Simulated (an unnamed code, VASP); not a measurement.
# CaAlF5 (C2/c) in two plane-wave programs

One calculation is typed for both programs; each brings its own data sets. How far apart do they land? The two relaxations start from unlike cells of this crystal (the structure described is the unnamed code's start), so only their ends are compared.

Calculated with the unnamed code; plane waves, with VASP 6.6.1 beside it; LDA.

### 1. The starting structure

It takes space group C2/c (No. 15, monoclinic). Conventional cell: a = 8.730 Å, b = 6.307 Å, c = 7.320 Å, α = 90.00°, β = 114.91°, γ = 90.00°. Nearest to Ca lie 7 F at 2.21 to 2.49 Å. Al has 6 F at 1.76 to 1.87 Å nearest. F has 1 Al at 1.76 Å and 1 Ca at 2.21 Å nearest. Nearest to F lie 2 Al at 1.87 Å and 1 Ca at 2.49 Å. Nearest to F lie 1 Al at 1.81 Å and 2 Ca at 2.29 to 2.34 Å. Farther neighbours and most contacts between anions are not listed.

### 2. The unnamed code: relaxation of cell and atoms, LDA

The unnamed code runs on its default PAW (the set named soft_2) files.

The relaxed volume is the usual yardstick between codes: in a stiff, nearly cubic crystal its relative difference is about their pressure difference at one cell divided by the bulk modulus.

input.yaml reads:

```yaml
crystal:
  lattice:
    - [4.3649407, -3.1533597, 0.0]
    - [4.3649407, 3.1533597, 0.0]
    - [-3.0833046, 0.0, 6.6385262]
  atoms:
    - { symbol: Ca, position: [0.54506948, 0.45493052, 0.75] }
    - { symbol: Ca, position: [0.45493052, 0.54506948, 0.25] }
    - { symbol: Al, position: [0.0, 0.0, 0.0] }
    - { symbol: Al, position: [0.0, 0.0, 0.5] }
    - { symbol: F, position: [0.2041895, 0.23947548, 0.11364324] }
    - { symbol: F, position: [0.76052452, 0.7958105, 0.38635676] }
    - { symbol: F, position: [0.7958105, 0.76052452, 0.88635676] }
    - { symbol: F, position: [0.23947548, 0.2041895, 0.61364324] }
    - { symbol: F, position: [0.0594258, 0.9405742, 0.25] }
    - { symbol: F, position: [0.9405742, 0.0594258, 0.75] }
    - { symbol: F, position: [0.27189829, 0.70499521, 0.52774855] }
    - { symbol: F, position: [0.29500479, 0.72810171, 0.97225145] }
    - { symbol: F, position: [0.72810171, 0.29500479, 0.47225145] }
    - { symbol: F, position: [0.70499521, 0.27189829, 0.02774855] }
basis:
  ecutwfc: 420
  xc_grid: 2
hamiltonian:
  xc: lda
kpoints:
  mp_grid: { grid: [6, 6, 4] }
scf:
  occupations: { method: fermi_dirac, width: 0.01 }
  max_iter: 150
output:
  forces: true
  stress: true
relax:
  f_tol: 0.01
  max_steps: 60
  cell: {}
checkpoint:
  write: "../lda.run"
  compress: false
  write_wavefunctions: false
  write_every: 100000
```

Command:

```
> dft run input.yaml --threads 1 --pin off --max-ram 2355MiB --backend cpu --events-out ev --progress --plain --runs-dir out
```

Numbers of over 12 decimals in the logs are rounded to 6 here.

What it wrote:

```text
Engine: dft, x86_64-unknown-linux-gnu
Pseudopotentials: kind: paw
Pseudopotential: Ca, paw, valence charge 10, recommended cutoff 420 eV (normal), Ca.paw
Pseudopotential: Al, paw, valence charge 3, recommended cutoff 420 eV (normal), Al.paw
Pseudopotential: F, paw, valence charge 7, recommended cutoff 420 eV (normal), F.paw
Functional definition: SPW92
  exchange = slater_x
  correlation = pw_c
Crystal: 14 atoms, lattice volume = 182.748 Å³
Basis set: ecut = 420 eV, 3579 PW (Γ), exchange–correlation on 72×72×100 points (8 copies of the dense FFT grid, shifted against one another)
Bands: 62, of which v1, the nominal top of the filled ones, is band 48 counted from 1 (47 counted from 0)
Symmetry: 4 space group operations
Space group: C2/c (ITA 15), of the structure as read, at distance tolerance 5.7e-5 Å
k-points: 47 of 144
Non-local potential: Ca, projectors of the file, l = 0: 3, l = 1: 2, l = 2: 2
Non-local potential: Al, projectors of the file, l = 0: 2, l = 1: 2, l = 2: 1
Non-local potential: F, projectors of the file, l = 0: 2, l = 1: 2, l = 2: 1
PAW form: soft (Blöchl's): semilocal exchange-correlation on the pseudo side does not see the compensation charge
PAW frozen core: Ca, regenerated for the run's functional, and the local potential with it (the file was generated under x = pbe(κ = 0.804, μ = 0.219515), c = pbe(β = 0.066725))
PAW frozen core: Al, regenerated for the run's functional, and the local potential with it (the file was generated under x = pbe(κ = 0.804, μ = 0.219515), c = pbe(β = 0.066725))
PAW frozen core: F, regenerated for the run's functional, and the local potential with it (the file was generated under x = pbe(κ = 0.804, μ = 0.219515), c = pbe(β = 0.066725))
PAW one-centre angular grid: Ca, 110 points (default); XC on 64 Gauss nodes
PAW one-centre angular grid: Al, 110 points (default); XC on 64 Gauss nodes
PAW one-centre angular grid: F, 110 points (default); XC on 64 Gauss nodes
Initial density: superposition of atomic densities (neutral atoms: chi_scale 0, normalization atom), corrected by the library's trained network
Initial wavefunctions: pseudopotential atomic-orbital guess
Functional: x = slater, c = lda
SCF iter   1: F=—  HF=-12533.708771 eV  |F-HF|=—  |Δ(HF+E_count)|=         —  Δρ=1.90e-2  dr2=4.67e-1  ethr=1.77e-3  ⟨swp⟩=8.8  Hψ=14395  notcnv=0  defer=40
preconditioner: auto → Resta (q_TF=auto, 2.451 Å⁻¹)  ε∞=3.2  [insulator: Δε(μ)=6.801 eV  Ē_g=17.628 eV  σ=0.010 eV  W_gap=1.00  n_scr=38 (ndim 8)  ℏωp=26.3 eV  f_vac=0.172  D(μ)=0.00/eV (n_scr^D=0)  ε∞_Penn≈3.2]
SCF iter   2: F=—  HF=-12533.575282 eV  |F-HF|=—  |Δ(HF+E_count)|=   1.33e-1  Δρ=4.76e-3  dr2=1.26e-2  ethr=4.87e-4  ⟨swp⟩=2.1  Hψ=5175  notcnv=0  defer=273
SCF iter   3: F=—  HF=-12533.571336 eV  |F-HF|=—  |Δ(HF+E_count)|=   3.95e-3  Δρ=1.93e-3  dr2=3.81e-3  ethr=1.32e-5  ⟨swp⟩=2.0  Hψ=4965  notcnv=0  defer=273
SCF iter   4: F=—  HF=-12533.570363 eV  |F-HF|=—  |Δ(HF+E_count)|=   9.73e-4  Δρ=7.01e-4  dr2=5.31e-4  ethr=3.97e-6  ⟨swp⟩=3.0  Hψ=5236  notcnv=0  defer=273
SCF iter   5: F=—  HF=-12533.570225 eV  |F-HF|=—  |Δ(HF+E_count)|=   1.38e-4  Δρ=1.33e-4  dr2=2.66e-5  ethr=5.53e-7  ⟨swp⟩=2.0  Hψ=5184  notcnv=0  defer=273
SCF iter   6: F=—  HF=-12533.570232 eV  |F-HF|=—  |Δ(HF+E_count)|=   7.41e-6  Δρ=2.43e-5  dr2=1.24e-6  ethr=2.77e-8  ⟨swp⟩=2.0  Hψ=4808  notcnv=0  defer=273
SCF iter   7: F=-12533.570233 eV  HF=-12533.570233 eV  |F-HF|=9.67e-9  |Δ(HF+E_count)|=   9.28e-7  Δρ=6.86e-6  dr2=9.36e-8  ethr=1.04e-10  ⟨swp⟩=4.0  Hψ=9008  notcnv=0
SCF 1 converged in 7 iterations: F = -12533.570233 eV  dr2 = 9.36e-8
  greatest PAW one-centre occupation: 0.996 electrons in one spin orbital (limit 2), on the Ca atom at site 1 (counted from 0), in its partial waves of l = 0
relax step   1: F+E_penalty+E_count = -12533.57023317 eV  Δ(F+E_penalty+E_count) = +0.000e0 eV  max|allowed force component| = 8.954e-2 eV/Å  Δτ_max = 0.0000 Å  P = -4.001 GPa  Ω = 182.748 Å³  (7 SCF iters, dr2 threshold 1.00e-7 eV, accepted)
[...]
relax step   6: F+E_penalty+E_count = -12533.68504685 eV  Δ(F+E_penalty+E_count) = -3.523e-3 eV  max|allowed force component| = 9.432e-3 eV/Å  Δτ_max = 0.0145 Å  P = -0.177 GPa  Ω = 174.816 Å³  energy of the carried Pulay correction = +2.779e-3 eV  (5 SCF iters, dr2 threshold 4.05e-7 eV, accepted)
[...]
relax step   7: F+E_penalty+E_count = -12533.68689081 eV  Δ(F+E_penalty+E_count) = -1.844e-3 eV  max|allowed force component| = 2.180e-3 eV/Å  Δτ_max = 0.0049 Å  P = -0.002 GPa  Ω = 174.545 Å³  energy of the carried Pulay correction = +4.377e-3 eV  (5 SCF iters, dr2 threshold 1.30e-7 eV, accepted)
[...]
relax step   8: F+E_penalty+E_count = -12533.68243441 eV  Δ(F+E_penalty+E_count) = +4.456e-3 eV  max|allowed force component| = 2.209e-3 eV/Å  Δτ_max = 0.0000 Å  P = -0.030 GPa  Ω = 174.545 Å³  stress off target by 3.68e-2 GPa  SCF on the basis re-selected at this cell (its energy is not comparable with the rows above)  (6 SCF iters)
basis re-selected at this cell: Δ(F+E_penalty+E_count) = +4.456e-3 eV, ΔP = -0.028 GPa vs the last step (what re-selecting the basis moved, of the pressure what is left beyond the Pulay correction that the steps carried, after the strain that the cell walked since its last selection, with what the two solves' SCF thresholds leave and, on support functions, any second-order correction that the steps lacked; it is no m [...]
SCF converged after 6 iterations
Free energy (F): -12533.682434 eV
Harris-Foulkes:  -12533.682434 eV  (|F-HF|=9.09e-12)
Internal energy: -12533.682434 eV  (E = F + TS)
E sigma→0 (E₀):  -12533.682434 eV
Fermi energy:    5.072322 eV
--- Per-component energies (eV) ---
  E_band       = -731.962440
  E_kinetic    = 2676.982538
  E_local      = -7714.001591  (includes V_loc(G=0)·N_el)
  E_nonlocal   = 911.888156
  E_hartree    = 2812.281417
  E_xc         = -1135.095551
  E_vxc        = -1416.215152  (∫ρ·V_xc dr)
  E_paw        = -4398.611476  (= ΣΔE_a)
  E_vpaw       = -815.199541  (= ΣTr[D̂ρ^β])
  E_aug_tail   = 0.020394  (compensation charges beyond the density's cutoff)
  E_ewald      = -5688.956603
  E_core_change = 1.810282  (= ΣΔE_core)
  E_smearing   = -0.000000  (= −TS)
  E_closure    = 0.000000  (closes the sum)
  Σ components = -12533.682434   (vs F -12533.682434, Δ=0.00e0)
--- Forces (eV/Å), atoms counted from 1 ---
  atom   1  Ca     0.00000000     0.00026964    -0.00000000
  atom   2  Ca    -0.00000000    -0.00026964     0.00000000
  atom   3  Al     0.00000000     0.00000000     0.00000000
  atom   4  Al    -0.00000000     0.00000000     0.00000000
  atom   5  F     -0.00063076    -0.00014003    -0.00045190
  atom   6  F      0.00063076    -0.00014003     0.00045190
  atom   7  F      0.00063076     0.00014003     0.00045190
  atom   8  F     -0.00063076     0.00014003    -0.00045190
  atom   9  F      0.00000000    -0.00220904    -0.00000000
  atom  10  F      0.00000000     0.00220904     0.00000000
  atom  11  F      0.00075642     0.00083277     0.00002045
  atom  12  F     -0.00075642     0.00083277    -0.00002045
  atom  13  F     -0.00075642    -0.00083277    -0.00002045
  atom  14  F      0.00075642    -0.00083277     0.00002045
  max |Σ_I F_I| component: 1.08e-19 eV/Å
--- Stress (GPa, compression-positive) ---
       -0.023289       0.000000      -0.000658
        0.000000      -0.036834       0.000000
       -0.000658       0.000000      -0.028787
  P = ⅓ Tr σ = -0.0296 GPa (-0.296 kbar)
--- Relaxed structure (6 steps of the walk, 6 accepted, 2 SCFs on fresh bases) ---
  F+E_penalty+E_count = -12533.68243441 eV   max|allowed force component| = 2.209e-3 eV/Å   (the final SCF, on the basis selected at the relaxed cell)
  cell:  # Å, volume = 174.5446 Å³
    - [4.297539, -3.101653, -0.00360121]
    - [4.297539, 3.101653, -0.00360121]
    - [-3.041171, 0.0, 6.549866]
  atoms:
    - { symbol: Ca, position: [0.546116, 0.453884, 0.750000] }
    - { symbol: Ca, position: [0.453884, 0.546116, 0.250000] }
    - { symbol: Al, position: [0, 1.0171804836807219e-19, 0] }
    - { symbol: Al, position: [0.0, 0.0, 0.500000] }
    - { symbol: F, position: [0.203610, 0.243245, 0.114860] }
    - { symbol: F, position: [0.756755, 0.796390, 0.385140] }
    - { symbol: F, position: [0.796390, 0.756755, 0.885140] }
    - { symbol: F, position: [0.243245, 0.203610, 0.614860] }
    - { symbol: F, position: [0.062798, 0.937202, 0.250000] }
    - { symbol: F, position: [0.937202, 0.062798, 0.750000] }
    - { symbol: F, position: [0.273036, 0.700789, 0.528026] }
    - { symbol: F, position: [0.299211, 0.726964, 0.971974] }
    - { symbol: F, position: [0.726964, 0.299211, 0.471974] }
    - { symbol: F, position: [0.700789, 0.273036, 0.028026] }
```

Elapsed: 2.3 min, on 1 thread of Intel Xeon Platinum 8488C (Sapphire Rapids), shared host; peak memory 0.69 GiB.

(Continued in part 2 of 2.)

[Lines on the potential files, build, host, timing and source positions are cut from VASP's logs without a mark.]

[Logs are printed without paths, hosts, clocks, repeated set-up lines and the standing remarks that a program may print on its own settings, such as how far it seeks lower states.]

[Hosts, paths, dates, database ids (printed as entryN), source tags and the programs' standing remarks are cut or masked in the printed files.]

[VASP runs that did not converge can be left out without a line of their own.]
